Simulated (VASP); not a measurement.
# LuH2: how cutoff and mesh change the relaxed cell

How far does the relaxed cell of LuH2 depend on cutoff and k mesh? The starting structure is a measured crystal structure from the Crystallography Open Database. The first relaxation on each setting starts from this cell expanded by 3 % in volume.

Program: VASP 6.6.1. Level of theory: Kohn-Sham DFT with plane waves and PAW; PBEsol. Results are calculated unless marked as measured.

## 1. Starting point

Symmetry: Fm-3m, No. 225, cubic system. Conventional cell: a = 5.033 Å, b = 5.033 Å, c = 5.033 Å, α = 90.00°, β = 90.00°, γ = 90.00°. Lu has 8 H at 2.18 Å nearest. Nearest to H lie 4 Lu at 2.18 Å. Farther neighbours are not listed.

## 2. Reference relaxation

This run starts from the cell of an earlier relaxation, which isn't shown; the restart sets up the plane waves anew.

The input, INCAR:

```
SYSTEM = LuH2
PREC = Accurate
ENCUT = 450
EDIFF = 1E-06
NELM = 100
ISMEAR = 1
SIGMA = 0.15
LREAL = .FALSE.
ALGO = Normal
GGA = PS
NBANDS = 11
LORBIT = 11
LWAVE = .FALSE.
LCHARG = .FALSE.
KPAR = 2
IBRION = 2
NSW = 50
ISIF = 3
EDIFFG = -0.004
```

The input, POSCAR:

```
LuH2
1.0
    0.0000000000      2.4793132046      2.4793132046
    2.4793132046      0.0000000000      2.4793132046
    2.4793132046      2.4793132046      0.0000000000
Lu H
1 2
Direct
    0.0000000000      0.0000000000      0.0000000000
    0.7500000000      0.7500000000      0.7500000000
    0.2500000000      0.2500000000      0.2500000000
```

The input, KPOINTS:

```
Automatic mesh
0
Gamma
12 12 12
0 0 0
```

Potentials, in the order of the species: Lu_3 and H (PBE family, release 64).

Started as:

```bash
mpirun -np 2 vasp_std
```

Output:

```text
[banner, memory and clock lines left out]
running    2 mpi-ranks, on    1 nodes
 distrk:  each k-point on    1 cores,    2 groups
 distr:  one band on    1 cores,    1 groups

 POSCAR found type information on POSCAR LuH
 POSCAR found :  2 types and       3 ions
|                                                                             |
|               ----> ADVICE to this user running VASP <----                  |
|                                                                             |
|     You enforced a specific xc type in the INCAR file but a different       |
|     [... a line on the potential file left out ...]
|     I HOPE YOU KNOW WHAT YOU ARE DOING!                                     |
|                                                                             |

 LDA part: xc-table for (Slater+PW92), standard interpolation
 POSCAR, INCAR and KPOINTS ok, starting setup
 FFT: planning ... GRIDC
 FFT: planning ... GRID_SOFT
 FFT: planning ... GRID
 WAVECAR not read
 entering main loop
       N       E                     dE             d eps       ncg     rms          rms(c)
DAV:   1     0.125922983004E+02    0.12592E+02   -0.49986E+03  2478   0.969E+02
DAV:   2    -0.135632637270E+02   -0.26156E+02   -0.25029E+02  2586   0.366E+02
DAV:   3    -0.142277833532E+02   -0.66452E+00   -0.65919E+00  2511   0.468E+01
DAV:   4    -0.142317446673E+02   -0.39613E-02   -0.39602E-02  2590   0.162E+00
DAV:   5    -0.142317548487E+02   -0.10181E-04   -0.10180E-04  2207   0.737E-02    0.262E+01
DAV:   6    -0.138027150145E+02    0.42904E+00   -0.35602E-01  2576   0.901E+00    0.164E+01
DAV:   7    -0.137098529867E+02    0.92862E-01   -0.55356E-01  2555   0.108E+01    0.180E+00
DAV:   8    -0.136968074787E+02    0.13046E-01   -0.57880E-02  2629   0.378E+00    0.236E-01
DAV:   9    -0.136965562491E+02    0.25123E-03   -0.21066E-03  2577   0.591E-01    0.811E-02
DAV:  10    -0.136965545881E+02    0.16610E-05   -0.16513E-04  2570   0.163E-01    0.872E-02
DAV:  11    -0.136965508092E+02    0.37790E-05   -0.18631E-05  2594   0.681E-02    0.898E-03
DAV:  12    -0.136965509820E+02   -0.17282E-06   -0.51159E-07  1032   0.753E-03
   1 F= -.13696551E+02 E0= -.13696672E+02  d E =-.136966E+02
 curvature:   0.00 expect dE= 0.000E+00 dE for cont linesearch  0.000E+00
 trial: gam= 0.00000 g(F)=  0.263E-47 g(S)=  0.119E-04 ort = 0.000E+00 (trialstep = 0.100E+01)
 search vector abs. value=  0.119E-04
 bond charge predicted
       N       E                     dE             d eps       ncg     rms          rms(c)
DAV:   1    -0.136965759973E+02   -0.25188E-04   -0.53525E-04  1641   0.730E-01    0.365E-02
DAV:   2    -0.136965638308E+02    0.12166E-04   -0.21965E-05  2484   0.890E-02    0.201E-02
DAV:   3    -0.136965585118E+02    0.53190E-05   -0.13322E-05  2466   0.852E-02    0.103E-02
DAV:   4    -0.136965585719E+02   -0.60090E-07   -0.34709E-07   948   0.683E-03
   2 F= -.13696559E+02 E0= -.13696679E+02  d E =-.758994E-05
 trial-energy change:   -0.000008  1 .order   -0.000007   -0.000012   -0.000002
 step:   1.2562(harm=  1.2562)  dis= 0.00000  next Energy=   -13.696558 (dE=-0.746E-05)
 reached required accuracy - stopping structural energy minimisation
```

Run time: 5.2 s. Hardware: 2 MPI ranks of Intel Xeon 6975P-C (Granite Rapids), shared host; peak memory 0.3 GiB.

Lines that name or quote the potential files are left out of all logs, and their timing lines are given in words.

Parts of OUTCAR (step 2):

```text
ion  position               nearest neighbor table
   1  0.000  0.000  0.000-   2 2.15   2 2.15   2 2.15   3 2.15   3 2.15   3 2.15   3 2.15   2 2.15

  LATTYP: Found a face centered cubic cell.
 ALAT       =     4.9586264092

 Subroutine GETGRP returns: Found 48 space group operations
 (whereof 48 operations were pure point group operations)

The static configuration has the point symmetry O_h .

 Found     72 irreducible k-points:

   k-points           NKPTS =     72   k-points in BZ     NKDIM =     72   number of bands    NBANDS=     11

   dimension x,y,z NGX =    24 NGY =   24 NGZ =   24
   dimension x,y,z NGXF=    48 NGYF=   48 NGZF=   48

   ENCUT  =  450.0 eV  33.07 Ry    5.75 a.u.   6.06  6.06  6.06*2*pi/ulx,y,z

   NELECT =      11.0000    total number of electrons

 k-points in reciprocal lattice and weights: Automatic mesh
   0.00000000  0.00000000  0.00000000       0.001
   0.08333333  0.00000000  0.00000000       0.005
   0.16666667  0.00000000  0.00000000       0.005
   0.25000000  0.00000000  0.00000000       0.005
   0.33333333  0.00000000  0.00000000       0.005
   0.41666667  0.00000000  0.00000000       0.005
   0.50000000  0.00000000  0.00000000       0.002
   0.08333333  0.08333333  0.00000000       0.003
   0.16666667  0.08333333  0.00000000       0.014
[...]
-0.33333333  0.50000000  0.16666667       0.007
  -0.25000000  0.50000000  0.25000000       0.003

 average (electrostatic) potential at core
       1 -31.6664       2 -33.2087       3 -33.2087

 E-fermi :   3.1012

 k-point     1 :       0.0000    0.0000    0.0000
  band No.  band energies     occupation
      1     -23.1053      2.00000
      2     -23.1053      2.00000
      3     -23.1053      2.00000
      4      -6.2751      2.00000
      5       2.4125      2.00000
      6       4.6687     -0.00000
      7       4.6687     -0.00000
      8       4.6687     -0.00000
      9       7.6687      0.00000
     10       7.6687      0.00000
    ...

 k-point     2 :       0.0833    0.0000    0.0000
  band No.  band energies     occupation
      1     -23.1430      2.00000
      2     -23.1098      2.00000
      3     -23.1098      2.00000
      4      -6.1014      2.00000
      5       1.6990      2.00000
      6       4.7623     -0.00000
      7       4.7623     -0.00000
      8       5.5824     -0.00000
      9       7.5425      0.00000
     10       7.5425      0.00000
    ...

 k-point     3 :       0.1667    0.0000    0.0000
  band No.  band energies     occupation
      1     -23.2443      2.00000
      2     -23.1220      2.00000
      3     -23.1220      2.00000
      4      -5.6132      2.00000
      5       0.6461      2.00000
      6       4.9709     -0.00000
      7       4.9709     -0.00000
      8       7.1454      0.00000
      9       7.3403      0.00000
     10       7.3403      0.00000
    ...

  Total       -0.0032004     -0.0032004     -0.0032004      0.0000000      0.0000000      0.0000000
  in kB       -0.1683539     -0.1683539     -0.1683539      0.0000000      0.0000000      0.0000000
  external PRESSURE =      -0.1683539 kB  Pullay stress =       0.0000000 kB

  energy-cutoff  :      450.00
  volume of cell :       30.46
      direct lattice vectors                 reciprocal lattice vectors
     0.000000000  2.478687638  2.478687638    -0.201719649  0.201719649  0.201719649
     2.478687638  0.000000000  2.478687638     0.201719649 -0.201719649  0.201719649
     2.478687638  2.478687638  0.000000000     0.201719649  0.201719649 -0.201719649

 POSITION                                       TOTAL-FORCE (eV/Angst)
 -----------------------------------------------------------------------------------
      2.47869      0.00000      2.47869        -0.000000     -0.000000     -0.000000
      3.71803      3.71803      3.71803        -0.000000     -0.000000     -0.000000
      1.23934      1.23934      1.23934         0.000000      0.000000      0.000000
 -----------------------------------------------------------------------------------
    total drift:                               -0.000000      0.000000      0.000000

  FREE ENERGIE OF THE ION-ELECTRON SYSTEM (eV)
  ---------------------------------------------------
  free  energy   TOTEN  =       -13.6965585719 eV

  energy  without entropy=      -13.6969210023  energy(sigma->0) =      -13.69667938

 reached required accuracy - stopping structural energy minimisation

 total charge
# of ion       s       p       d       tot
------------------------------------------
    1        0.361   6.688   1.169   8.219
    2        0.564   0.008   0.000   0.573
    3        0.564   0.008   0.000   0.573
--------------------------------------------------
tot          1.490   6.705   1.169   9.365

[... 3 further parts left out ...]
```

CONTCAR:

```
LuH2
   1.00000000000000
     0.0000000000000000    2.4786876379067473    2.4786876379067473
     2.4786876379067473    0.0000000000000000    2.4786876379067473
     2.4786876379067473    2.4786876379067473    0.0000000000000000
  Lu              H
     1     2
Direct
     0.0000000000000000    1.0000000000000000    0.0000000000000000
     0.7500000000000000    0.7500000000000000    0.7500000000000000
     0.2500000000000000    0.2500000000000000    0.2500000000000000
```

The data set Lu_3 holds the 4f electrons frozen in the core, so no f bands or f moments appear. This run has no spin polarisation. Its electron count is odd, so without a moment it is a metal by construction. The PAW data sets were made with PBE, which is usual practice but a small mismatch for other functionals. The run keeps the 48 symmetry operations of its start, so it cannot find a distortion of lower symmetry.

The reference relaxation ends at 10.153 Å³ an atom.

## 3. Relaxation with a cutoff of 250 eV

Against step 2 the input has ENCUT = 250. This run starts from the cell of an earlier relaxation, which isn't shown; the restart sets up the plane waves anew.

INCAR, as its differences from that of step 2:

```diff
@@ -2,3 +2,3 @@
 PREC = Accurate
-ENCUT = 450
+ENCUT = 250
 EDIFF = 1E-06
```

The input, POSCAR:

```
LuH2
1.0
    0.0000000000      2.4655649501      2.4655649501
    2.4655649501      0.0000000000      2.4655649501
    2.4655649501      2.4655649501      0.0000000000
Lu H
1 2
Direct
    0.0000000000      0.0000000000      0.0000000000
    0.7500000000      0.7500000000      0.7500000000
    0.2500000000      0.2500000000      0.2500000000
```

KPOINTS is that of step 2.

Started as:

```bash
mpirun -np 2 vasp_std
```

Output:

```text
[banner, memory and clock lines left out]
running    2 mpi-ranks, on    1 nodes
[...]
[... a notice as in an earlier step ...]

 LDA part: xc-table for (Slater+PW92), standard interpolation
 POSCAR, INCAR and KPOINTS ok, starting setup
[...]
entering main loop
       N       E                     dE             d eps       ncg     rms          rms(c)
DAV:   1     0.712249889203E+01    0.71225E+01   -0.39332E+03  2597   0.804E+02
DAV:   2    -0.138203186853E+02   -0.20943E+02   -0.20356E+02  2547   0.333E+02
DAV:   3    -0.141362962242E+02   -0.31598E+00   -0.31570E+00  2402   0.258E+01
DAV:   4    -0.141379806478E+02   -0.16844E-02   -0.16840E-02  2555   0.101E+00
[...]
DAV:  10    -0.136540239961E+02    0.13436E-05   -0.13001E-04  2552   0.142E-01    0.775E-02
DAV:  11    -0.136540216038E+02    0.23923E-05   -0.13860E-05  2591   0.579E-02    0.714E-03
DAV:  12    -0.136540217240E+02   -0.12022E-06   -0.39120E-07  1071   0.588E-03
   1 F= -.13654022E+02 E0= -.13654133E+02  d E =-.136540E+02
[...]
N       E                     dE             d eps       ncg     rms          rms(c)
DAV:   1    -0.136542594228E+02   -0.23782E-03   -0.53116E-03  1608   0.225E+00    0.120E-01
DAV:   2    -0.136541367069E+02    0.12272E-03   -0.21971E-04  2466   0.276E-01    0.662E-02
DAV:   3    -0.136540856495E+02    0.51057E-04   -0.13224E-04  2436   0.264E-01    0.335E-02
DAV:   4    -0.136540858313E+02   -0.18180E-06   -0.41800E-06  1949   0.197E-02
   2 F= -.13654086E+02 E0= -.13654194E+02  d E =-.641073E-04
 trial-energy change:   -0.000064  1 .order   -0.000064   -0.000120   -0.000009
 step:   1.0804(harm=  1.0804)  dis= 0.00000  next Energy=   -13.654087 (dE=-0.648E-04)
 reached required accuracy - stopping structural energy minimisation
```

It took 3.4 s on 2 MPI ranks; peak memory 0.23 GiB; 5.7 s of CPU time.

From OUTCAR (step 3):

```text
  Total       -0.0037109     -0.0037109     -0.0037109      0.0000000     -0.0000000      0.0000000
  in kB       -0.1988195     -0.1988195     -0.1988195      0.0000000     -0.0000000      0.0000000
  external PRESSURE =      -0.1988195 kB  Pullay stress =       0.0000000 kB

 POSITION                                       TOTAL-FORCE (eV/Angst)
 -----------------------------------------------------------------------------------
      4.92718      2.46359      2.46359         0.000000      0.000000      0.000000
      3.69538      3.69538      3.69538        -0.000000     -0.000000     -0.000000
      1.23179      1.23179      1.23179         0.000000      0.000000      0.000000
 -----------------------------------------------------------------------------------
    total drift:                                0.000000      0.000000      0.000000

  FREE ENERGIE OF THE ION-ELECTRON SYSTEM (eV)
  ---------------------------------------------------
  free  energy   TOTEN  =       -13.6540858313 eV

  energy  without entropy=      -13.6544118239  energy(sigma->0) =      -13.65419450

[... 2 parts as in an earlier step ...]

[... 2 further parts left out ...]
[key lines of the parts left out:]
E-fermi :   3.1763
```

With a cutoff of 250 eV the cell ends at 9.968 Å³ an atom, -1.82 % from the reference.

## 4. Relaxation with a 7×7×7 mesh

Against step 2 the input has a 7×7×7 mesh. This run starts from the cell of an earlier relaxation, which isn't shown; the restart sets up the plane waves anew.

INCAR, as its differences from that of step 3:

```diff
@@ -2,3 +2,3 @@
 PREC = Accurate
-ENCUT = 250
+ENCUT = 450
 EDIFF = 1E-06
```

The input, POSCAR:

```
LuH2
1.0
    0.0000000000      2.4789490778      2.4789490778
    2.4789490778      0.0000000000      2.4789490778
    2.4789490778      2.4789490778      0.0000000000
Lu H
1 2
Direct
    0.0000000000      0.0000000000      0.0000000000
    0.7500000000      0.7500000000      0.7500000000
    0.2500000000      0.2500000000      0.2500000000
```

The input, KPOINTS:

```
Automatic mesh
0
Gamma
7 7 7
0 0 0
```

Started as:

```bash
mpirun -np 2 vasp_std
```

Output:

```text
[... set-up lines as in an earlier step ...]
 entering main loop
       N       E                     dE             d eps       ncg     rms          rms(c)
DAV:   1     0.143985563162E+02    0.14399E+02   -0.49900E+03   678   0.952E+02
DAV:   2    -0.133554126474E+02   -0.27754E+02   -0.26462E+02   714   0.372E+02
DAV:   3    -0.142369722753E+02   -0.88156E+00   -0.87867E+00   698   0.715E+01
DAV:   4    -0.142437097065E+02   -0.67374E-02   -0.67365E-02   660   0.217E+00
[...]
DAV:  10    -0.137090506599E+02    0.28896E-05   -0.16598E-04   711   0.166E-01    0.864E-02
DAV:  11    -0.137090470974E+02    0.35625E-05   -0.17712E-05   713   0.666E-02    0.839E-03
DAV:  12    -0.137090472848E+02   -0.18739E-06   -0.52638E-07   292   0.687E-03
   1 F= -.13709047E+02 E0= -.13709303E+02  d E =-.137090E+02
[...]
N       E                     dE             d eps       ncg     rms          rms(c)
DAV:   1    -0.137090720951E+02   -0.24998E-04   -0.53534E-04   470   0.730E-01    0.369E-02
DAV:   2    -0.137090600648E+02    0.12030E-04   -0.22849E-05   699   0.900E-02    0.203E-02
DAV:   3    -0.137090547002E+02    0.53646E-05   -0.13332E-05   686   0.858E-02    0.103E-02
DAV:   4    -0.137090547576E+02   -0.57325E-07   -0.32794E-07   259   0.686E-03
   2 F= -.13709055E+02 E0= -.13709311E+02  d E =-.747280E-05
 trial-energy change:   -0.000007  1 .order   -0.000007   -0.000012   -0.000002
 step:   1.2295(harm=  1.2295)  dis= 0.00000  next Energy=   -13.709055 (dE=-0.736E-05)
 reached required accuracy - stopping structural energy minimisation
```

Run time: 2.6 s. Hardware: 2 MPI ranks; peak memory 0.26 GiB; 3.9 s of CPU time.

Parts of OUTCAR (step 4):

```text
  Total       -0.0029406     -0.0029406     -0.0029406      0.0000000     -0.0000000     -0.0000000
  in kB       -0.1547556     -0.1547556     -0.1547556      0.0000000     -0.0000000     -0.0000000
  external PRESSURE =      -0.1547556 kB  Pullay stress =       0.0000000 kB

 POSITION                                       TOTAL-FORCE (eV/Angst)
 -----------------------------------------------------------------------------------
     -0.00000      2.47832      2.47832        -0.000000     -0.000000     -0.000000
      3.71748      3.71748      3.71748         0.000000      0.000000      0.000000
      1.23916      1.23916      1.23916        -0.000000     -0.000000     -0.000000
 -----------------------------------------------------------------------------------
    total drift:                               -0.000000     -0.000000      0.000000

  FREE ENERGIE OF THE ION-ELECTRON SYSTEM (eV)
  ---------------------------------------------------
  free  energy   TOTEN  =       -13.7090547576 eV

  energy  without entropy=      -13.7098240485  energy(sigma->0) =      -13.70931119

[... 1 part as in an earlier step ...]

[... 3 further parts left out ...]
[key lines of the parts left out:]
E-fermi :   2.9747
```

With a 7×7×7 mesh the cell ends at 10.148 Å³ an atom, -0.04 % from the reference.

## 5. Relaxation with a cutoff of 600 eV

Against step 2 the input has ENCUT = 600. This run starts from the cell of an earlier relaxation, which isn't shown; the restart sets up the plane waves anew.

INCAR, as its differences from that of step 4:

```diff
@@ -2,3 +2,3 @@
 PREC = Accurate
-ENCUT = 450
+ENCUT = 600
 EDIFF = 1E-06
```

The input, POSCAR:

```
LuH2
1.0
    0.0000000000      2.4809818158      2.4809818158
    2.4809818158      0.0000000000      2.4809818158
    2.4809818158      2.4809818158      0.0000000000
Lu H
1 2
Direct
    0.0000000000      0.0000000000      0.0000000000
    0.7500000000      0.7500000000      0.7500000000
    0.2500000000      0.2500000000      0.2500000000
```

The input, KPOINTS:

```
Automatic mesh
0
Gamma
12 12 12
0 0 0
```

Started as:

```bash
mpirun -np 2 vasp_std
```

Output:

```text
[... set-up lines as in an earlier step ...]
 entering main loop
       N       E                     dE             d eps       ncg     rms          rms(c)
DAV:   1     0.165316434793E+02    0.16532E+02   -0.56702E+03  2406   0.114E+03
DAV:   2    -0.132893543407E+02   -0.29821E+02   -0.28605E+02  2513   0.403E+02
DAV:   3    -0.142315580173E+02   -0.94220E+00   -0.93646E+00  2595   0.634E+01
DAV:   4    -0.142370084434E+02   -0.54504E-02   -0.54489E-02  2548   0.208E+00
[...]
DAV:  10    -0.136993853331E+02    0.19119E-05   -0.16567E-04  2581   0.164E-01    0.872E-02
DAV:  11    -0.136993815287E+02    0.38044E-05   -0.18603E-05  2610   0.685E-02    0.852E-03
DAV:  12    -0.136993817027E+02   -0.17400E-06   -0.50040E-07  1065   0.749E-03
   1 F= -.13699382E+02 E0= -.13699505E+02  d E =-.136994E+02
[...]
reached required accuracy - stopping structural energy minimisation
```

It took 7.6 s on 2 MPI ranks; peak memory 0.34 GiB.

(Part 1 of 2 ends here.)

[Lines on the potential files, build, host, timing and source positions are cut from VASP's logs without a mark.]

[Logs are printed without paths, hosts, clocks, repeated set-up lines and the standing remarks that a program may print on its own settings, such as how far it seeks lower states.]

[Hosts, paths, dates, database ids (printed as entryN), source tags and the programs' standing remarks are cut or masked in the printed files.]
